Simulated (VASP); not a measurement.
# EuMg2Bi2 (P-3m1) in VASP: single point with PBEsol

Aim: the single point of EuMg2Bi2 with PBEsol.

Program: VASP 6.6.1. These are calculated values, not measurements. Logs are shortened: lines on timing, memory, paths and dates and some standing lists are left out, and cuts for length are marked.

## (1) The cell of the first run

The structure is trigonal, space group P-3m1 (No. 164). Conventional cell: a = 4.772 Å, b = 4.772 Å, c = 7.666 Å, α = 90.00°, β = 90.00°, γ = 120.00°. Eu (site symmetry -3m) has 6 Bi at 3.32 Å and 6 Mg at 3.95 Å within 4.4 Å. Mg (site symmetry 3m) has 4 Bi at 2.92 to 2.97 Å and 3 Mg at 3.40 Å within 3.8 Å. Bi (site symmetry 3m) has 4 Mg at 2.92 to 2.97 Å and 3 Eu at 3.32 Å within 3.8 Å.

## (2) Single point, PBEsol, collinear spin, ferromagnetic start

Input file INCAR:

```
ALGO = Normal
EDIFF = 1E-6
ENCUT = 600
GGA = PS
GGA_COMPAT = False
ISIF = 2
ISMEAR = 0
ISPIN = 2
KPAR = 4
LASPH = True
LCHARG = False
LMAXMIX = 6
LORBIT = 11
LREAL = False
LWAVE = False
MAGMOM = 7.55 7.55 7.55 7.55 0 0 0 0 0 0 0 0 0 0 0 0 0 0 0 0
NBANDS = 122
NELM = 200
PREC = Accurate
SIGMA = 0.05
```

Input file KPOINTS:

```
k-points
0
Gamma
  3 3 3
```

Input file POSCAR:

```
EuMg2Bi2
1.0
    0.0000000000      0.0000000000     -7.6660820162
   -9.5443417042      0.0000000000      0.0000000000
    4.7721708521      8.2656423782      0.0000000000
Eu Mg Bi
4 8 8
Direct
    0.0000000000      0.5000000000      0.0000000000
    0.0000000000      1.0000000000      0.0000000000
    0.0000000000      0.5000000000      0.5000000000
    0.0000000000      0.0000000000      0.5000000000
    0.3696683064      0.3333333333      0.1666666667
    0.3696683064      0.8333333333      0.1666666667
    0.3696683064      0.3333333333      0.6666666667
    0.3696683064      0.8333333333      0.6666666667
    0.6303316936      0.6666666667      0.3333333333
    0.6303316936      0.1666666667      0.3333333333
    0.6303316936      0.6666666667      0.8333333333
    0.6303316936      0.1666666667      0.8333333333
    0.7574998660      0.3333333333      0.1666666667
    0.7574998660      0.8333333333      0.1666666667
    0.7574998660      0.3333333333      0.6666666667
    0.7574998660      0.8333333333      0.6666666667
    0.2425001340      0.6666666667      0.3333333333
    0.2425001340      0.1666666667      0.3333333333
    0.2425001340      0.6666666667      0.8333333333
    0.2425001340      0.1666666667      0.8333333333
```

Potentials or basis: VASP PAW PBE potentials, release 64 (Eu, Mg, Bi_d).

Launch:

```bash
cat potpaw_PBE.64/Eu/POTCAR potpaw_PBE.64/Mg/POTCAR potpaw_PBE.64/Bi_d/POTCAR > POTCAR
mpirun -np 4 vasp_std > vasp.out
```

OUTCAR:

```text
EDIFF = 1E-6
   ENCUT = 600
   GGA = PS
   ISIF = 2
   ISMEAR = 0
   ISPIN = 2
   LASPH = True
   LORBIT = 11
   LREAL = False
   NELM = 200
   PREC = Accurate

 ion  position               nearest neighbor table
   1  0.000  0.500  0.000-  15 3.32  17 3.32  14 3.32  20 3.32  19 3.32  13 3.32
   2  0.000  0.000  0.000-  16 3.32  18 3.32  13 3.32  19 3.32  14 3.32  20 3.32
   3  0.000  0.500  0.500-  13 3.32  19 3.32  18 3.32  16 3.32  15 3.32  17 3.32
   4  0.000  0.000  0.500-  14 3.32  20 3.32  17 3.32  15 3.32  18 3.32  16 3.32
   5  0.370  0.333  0.167-  18 2.92  20 2.92  17 2.92  13 2.97  10 3.40  12 3.40   9 3.40
   6  0.370  0.833  0.167-  17 2.92  19 2.92  18 2.92  14 2.97   9 3.40  11 3.40  10 3.40
   7  0.370  0.333  0.667-  20 2.92  18 2.92  19 2.92  15 2.97  12 3.40  10 3.40  11 3.40
   8  0.370  0.833  0.667-  19 2.92  17 2.92  20 2.92  16 2.97  11 3.40   9 3.40  12 3.40
   9  0.630  0.667  0.333-  14 2.92  16 2.92  13 2.92  17 2.97   6 3.40   8 3.40   5 3.40
  10  0.630  0.167  0.333-  13 2.92  15 2.92  14 2.92  18 2.97   5 3.40   7 3.40   6 3.40
[... 17 lines left out ...]
 A1 = (  -9.5443417042,   0.0000000000,   0.0000000000)
 A2 = (   4.7721708521,   8.2656423782,   0.0000000000)
 A3 = (   0.0000000000,   0.0000000000,  -7.6660820162)

Analysis of symmetry for initial positions (statically):
=====================================================================
 Subroutine PRICEL returns following result:

  LATTYP: Found a hexagonal cell.
 ALAT       =     4.7721708521
 C/A-ratio  =     1.6064139893
[... 12 lines left out ...]
 Subroutine GETGRP returns: Found 12 space group operations
 (whereof 12 operations were pure point group operations)
 out of a pool of 24 trial point group operations.

The static configuration has the point symmetry D_3d.

Analysis of symmetry for dynamics (positions and initial velocities):
=====================================================================
 Subroutine PRICEL returns following result:

  LATTYP: Found a hexagonal cell.
 ALAT       =     4.7721708521
 C/A-ratio  =     1.6064139893
[... 12 lines left out ...]
 Subroutine GETGRP returns: Found 12 space group operations
 (whereof 12 operations were pure point group operations)
 out of a pool of 24 trial point group operations.

The dynamic configuration has the point symmetry D_3d.

Analysis of structural, dynamic, and magnetic symmetry:
=====================================================================
 Subroutine PRICEL returns following result:

  LATTYP: Found a hexagonal cell.
 ALAT       =     4.7721708521
 C/A-ratio  =     1.6064139893
[... 12 lines left out ...]
 Subroutine GETGRP returns: Found 12 space group operations
 (whereof 12 operations were pure point group operations)
 out of a pool of 24 trial point group operations.

The overall configuration has the point symmetry D_3d.

 Subroutine INISYM returns: Found 12 space group operations
 (whereof 12 operations are pure point group operations),
 and found     4 'primitive' translations

----------------------------------------------------------------------------------------

                                     Primitive cell

  volume of cell :     151.1945

  direct lattice vectors                    reciprocal lattice vectors
    -4.772170852  0.000000000  0.000000000    -0.209548239  0.120982732  0.000000000
     2.386085426  4.132821189  0.000000000     0.000000000  0.241965465  0.000000000
     0.000000000  0.000000000 -7.666082016     0.000000000  0.000000000 -0.130444730

  length of vectors
     4.772170852  4.772170852  7.666082016     0.241965465  0.241965465  0.130444730

  position of ions in fractional coordinates (direct lattice)
     1.000000000  0.000000000  0.000000000
     0.666666667  0.333333333  0.369668306
     0.333333333  0.666666667  0.630331694
     0.666666667  0.333333333  0.757499866
     0.333333333  0.666666667  0.242500134

  ion indices of the primitive-cell ions
   primitive index   ion index
                 1           1
                 2           5
                 3          11
                 4          13
                 5          19

----------------------------------------------------------------------------------------

 KPOINTS: k-points

Automatic generation of k-mesh.
 Grid dimensions read from file:
 generate k-points for:    3    3    3
[... 38 lines left out ...]
   ISTART =      0    job   : 0-new  1-cont  2-samecut
   ICHARG =      2    charge: 1-file 2-atom 10-const
   ISPIN  =      2    spin polarized calculation?
   LNONCOLLINEAR =      F non collinear calculations
   LSORBIT =      F    spin-orbit coupling
   LASPH  =      T    aspherical Exc in radial PAW
   ENCUT  =  600.0 eV  44.10 Ry    6.64 a.u.  15.31 19.06 19.06*2*pi/ulx,y,z
   NELM   =    200;   NELMIN=  2; NELMDL= -5     # of ELM steps
   EDIFF  = 0.1E-05   stopping-criterion for ELM
   LREAL  =      F    real-space projection
   EDIFFG = 0.1E-04   stopping-criterion for IOM
   NSW    =      0    number of steps for IOM
   IBRION =     -1    ionic relax: 0-MD 1-quasi-New 2-CG
   NFREE  =      0    steps in history (QN), initial steepest desc. (CG)
   ISIF   =      2    stress and relaxation
   ISYM   =      2    0-nonsym 1-usesym 2-fastsym
   POTIM  = 0.5000    time-step for ionic-motion
   TEBEG  =    0.0;   TEEND  =   0.0 temperature during run
   PSTRESS=    0.0 pullay stress
   NELECT =     204.0000    total number of electrons
   NUPDOWN=      -1.0000    fix difference up-down
   EMIN   =  10.00;   EMAX   =-10.00  energy-range for DOS
   EFERMI =   0.00;   METHOD = LEGACY
   ISMEAR =     0;   SIGMA  =   0.05  broadening in eV -4-tet -1-fermi 0-gaus
   EFERMI_NEDOS =   21; number of points for ismear=-14 and -15
   IALGO  =     38    algorithm
   IMIX   =      4    mixing-type and parameters
     AMIX     =   0.40;   BMIX     =  1.00
     AMIX_MAG =   1.60;   BMIX_MAG =  1.00
  volume/ion in A,a.u.               =      30.24       204.06
  Fermi-wavevector in a.u.,A,eV,Ry     =   1.139601  2.153534 17.669760  1.298691
  Thomas-Fermi vector in A             =   2.276304
   LORBIT       =     11    0 simple, 1 ext, 2 COOP (PROOUT), +10 PAW based schemes
   GGA     = PS    functional components
   LHFCALC =     F    Hartree Fock is set to
   AEXX    =    0.0000 exact exchange contribution
   IVDW    =     0    specifies the selected vdW correction
   LEPSILON=     F    determine dielectric tensor
   LRPA    =     F    only Hartree local field effects (RPA)
 spin polarized calculation
 Gauss-broadening in eV      SIGMA  =   0.05
  energy-cutoff  :      600.00
  volume of cell :      604.78
 maximum number of plane-waves:     20199
 NGX is ok and might be reduce to    64
   NGX = 31   NGY = 39   NGZ = 39

 number of electron     204.0000033 magnetization      27.9974157

 Free energy of the ion-electron system (eV)
  ---------------------------------------------------
  ext. energy  EPLUGINS =         0.00000000
  ---------------------------------------------------
  free energy    TOTEN  =      -106.74109910 eV

  energy without entropy =     -106.73723332  energy(sigma->0) =     -106.73916621

 E-fermi :   4.6319     XC(G=0):  -9.2257

 val. band max:        4.6199507165   @ k =   0.3333   0.0000   0.0000
 cond. band min:       4.6783207047   @ k =   0.3333   0.0000   0.0000
 fundamental gap:      0.0583699882
 Fermi energy:         4.6318520043

 spin component 1

 k-point     1 :       0.0000    0.0000    0.0000
  band No.  band energies     occupation
      1     -36.9430      1.00000
      2     -36.9417      1.00000
      3     -36.9417      1.00000
      4     -36.9417      1.00000
      5     -17.8582      1.00000
      6     -17.8582      1.00000
[... 808 lines left out ...]
    113       4.4271      1.00000
    114       4.4389      1.00000
 Fermi energy:         4.6318520043

 spin component 2

 k-point     1 :       0.0000    0.0000    0.0000
  band No.  band energies     occupation
      1     -33.8579      1.00000
      2     -33.8560      1.00000
      3     -33.8560      1.00000
      4     -33.8560      1.00000
      5     -17.8540      1.00000
      6     -17.8540      1.00000
[... 808 lines left out ...]
    113       8.0986      0.00000
    114       8.1923      0.00000
 [bands above 114 left out]

------------------------ aborting loop because EDIFF is reached ----------------------------------------

  FORCE on cell =-STRESS in cart. coord.  units (eV):
  Direction    XX          YY          ZZ          XY          YZ          ZX
  --------------------------------------------------------------------------------------
  -------------------------------------------------------------------------------------
  Total       -0.3499528     -0.3499528     -0.6332180      0.0000000      0.0000000     -0.0000000
  in kB       -0.9270945     -0.9270945     -1.6775204      0.0000000      0.0000000     -0.0000000
  external PRESSURE =      -1.1772365 kB  Pullay stress =       0.0000000 kB

 VOLUME and BASIS-vectors are now :
 -----------------------------------------------------------------------------
  energy-cutoff  :      600.00
  volume of cell :      604.78
      direct lattice vectors                 reciprocal lattice vectors
     0.000000000  0.000000000 -7.666082016     0.000000000  0.000000000 -0.130444730
    -9.544341704  0.000000000  0.000000000    -0.104774120  0.060491366  0.000000000
     4.772170852  8.265642378  0.000000000     0.000000000  0.120982732  0.000000000

 POSITION                                       TOTAL-FORCE (eV/Angst)
 -----------------------------------------------------------------------------------
     -4.77217      0.00000      0.00000         0.000000      0.000000     -0.000000
      0.00000      0.00000      0.00000         0.000000      0.000000     -0.000000
     -2.38609      4.13282      0.00000         0.000000      0.000000     -0.000000
      2.38609      4.13282      0.00000         0.000000      0.000000     -0.000000
     -2.38609      1.37761     -2.83391        -0.000000      0.000000      0.003486
     -7.15826      1.37761     -2.83391         0.000000      0.000000      0.003486
[... 12 lines left out ...]
     -2.38609      6.88804     -1.85903         0.000000      0.000000     -0.000544
      2.38609      6.88804     -1.85903         0.000000     -0.000000     -0.000544
 -----------------------------------------------------------------------------------
    total drift:                               -0.000000     -0.000000     -0.000000

  FREE ENERGIE OF THE ION-ELECTRON SYSTEM (eV)
  ---------------------------------------------------
  free  energy   TOTEN  =      -106.7410991038 eV

  energy  without entropy=     -106.7372333211  energy(sigma->0) =     -106.73916621

 total charge

# of ion       s       p       d       f       tot
--------------------------------------------------
    1        2.031   5.716   0.298   6.697  14.742
    2        2.031   5.716   0.298   6.697  14.742
    3        2.031   5.716   0.298   6.697  14.742
    4        2.031   5.716   0.298   6.697  14.742
    5        0.180   0.126   0.019   0.000   0.325
    6        0.180   0.126   0.019   0.000   0.325
[... 12 lines left out ...]
   19        1.427   1.738   9.880   0.000  13.044
   20        1.427   1.738   9.880   0.000  13.044
--------------------------------------------------
tot         20.981  37.775  80.380  26.790 165.925

 magnetization (x)

# of ion       s       p       d       f       tot
--------------------------------------------------
    1       -0.008  -0.100   0.071   6.676   6.638
    2       -0.008  -0.100   0.071   6.676   6.638
    3       -0.008  -0.100   0.071   6.676   6.638
    4       -0.008  -0.100   0.071   6.676   6.638
    5        0.000  -0.001   0.000   0.000  -0.001
    6        0.000  -0.001   0.000   0.000  -0.001
[... 12 lines left out ...]
   19       -0.002  -0.029   0.004   0.000  -0.026
   20       -0.002  -0.029   0.004   0.000  -0.026
--------------------------------------------------
tot         -0.046  -0.640   0.317  26.702  26.333
```

Wall time 42 min (4 MPI ranks of Intel Xeon Platinum 8488C (Sapphire Rapids), shared host); peak memory 1.8 GiB.

Results:

```yaml
Free_energy: -106.7411 eV
Pressure: -0.1 GPa
Largest_force: 0.003 eV/Å
Band_gap_on_the_k_mesh: zero (filled and empty bands overlap)
Net_moment: 28.00 μB per cell
Site_moments: Eu +6.64; Mg -0.00; Bi -0.03 μB
Valence_electrons_inside_the_program's_atomic_spheres: Eu 14.74; Mg 0.33; Bi 13.04
```

Forces on the atoms (eV/Å):
```
Eu   0.000  0.000  0.000
Eu   0.000  0.000  0.000
Eu   0.000  0.000  0.000
Eu   0.000  0.000  0.000
Mg   0.000  0.000  0.003
Mg   0.000  0.000  0.003
Mg   0.000  0.000  0.003
Mg   0.000  0.000  0.003
Mg   0.000  0.000 -0.003
Mg   0.000  0.000 -0.003
Mg   0.000  0.000 -0.003
Mg   0.000  0.000 -0.003
Bi   0.000  0.000  0.001
Bi   0.000  0.000  0.001
Bi   0.000  0.000  0.001
Bi   0.000  0.000  0.001
Bi   0.000  0.000 -0.001
Bi   0.000  0.000 -0.001
Bi   0.000  0.000 -0.001
Bi   0.000  0.000 -0.001
```

Caveat: the PAW data sets were made with another functional, which shifts forces and pressure a little; spin-orbit coupling is left out, which moves the levels of the heavy elements; semilocal functionals describe open f shells poorly, which spoils levels, moments and volumes. The state reached can hang on the start; a lower one may exist.

The gap in the log of VASP goes by the Fermi energy; the results here count the filled bands.